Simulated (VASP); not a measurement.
A run of VASP 6.6.1:

File INCAR:

```
SYSTEM = ZrAs
PREC = Accurate
ENCUT = 520
EDIFF = 1E-6
ISMEAR = 0
SIGMA = 0.1
LREAL = .False.
LASPH = .True.
NELM = 100
ALGO = Fast
ISIF = 2
LWAVE = .False.
LCHARG = .False.
GGA = PE
NBANDS = 44
```

Contents of KPOINTS:

```
Automatic mesh
0
Gamma
  12 12 4
  0 0 0
```

Contents of POSCAR:

```
ZrAs
1.0
    3.8311806714      0.0000000000      0.0000000000
   -1.9155903357      3.3178997879      0.0000000000
    0.0000000000      0.0000000000     12.9456491075
Zr As
4 4
Direct
    0.3333333333      0.6666666667      0.1163498380
    0.6666666667      0.3333333333      0.6163498380
    0.6666666667      0.3333333333      0.8836501620
    0.3333333333      0.6666666667      0.3836501620
    0.0000000000      0.0000000000      0.0000000000
    0.0000000000      0.0000000000      0.5000000000
    0.3333333333      0.6666666667      0.7500000000
    0.6666666667      0.3333333333      0.2500000000
```

Potentials or basis: VASP PAW PBE potentials, release 64 (Zr_sv, As).

Run with:

```bash
$ cat potpaw_PBE.64/Zr_sv/POTCAR potpaw_PBE.64/As/POTCAR > POTCAR
$ mpirun -np 1 vasp_std > vasp.out
```

Hardware: 1 thread of Intel(R) Xeon(R) 6975P-C (Granite Rapids), with other jobs on the host.

Q: How long does it take, and how much memory?

A: It took 11 min on 1 thread of Intel(R) Xeon(R) 6975P-C (Granite Rapids), with other jobs on the host, peak memory 0.48 GiB. Counts: scf iterations 36, k points 57.
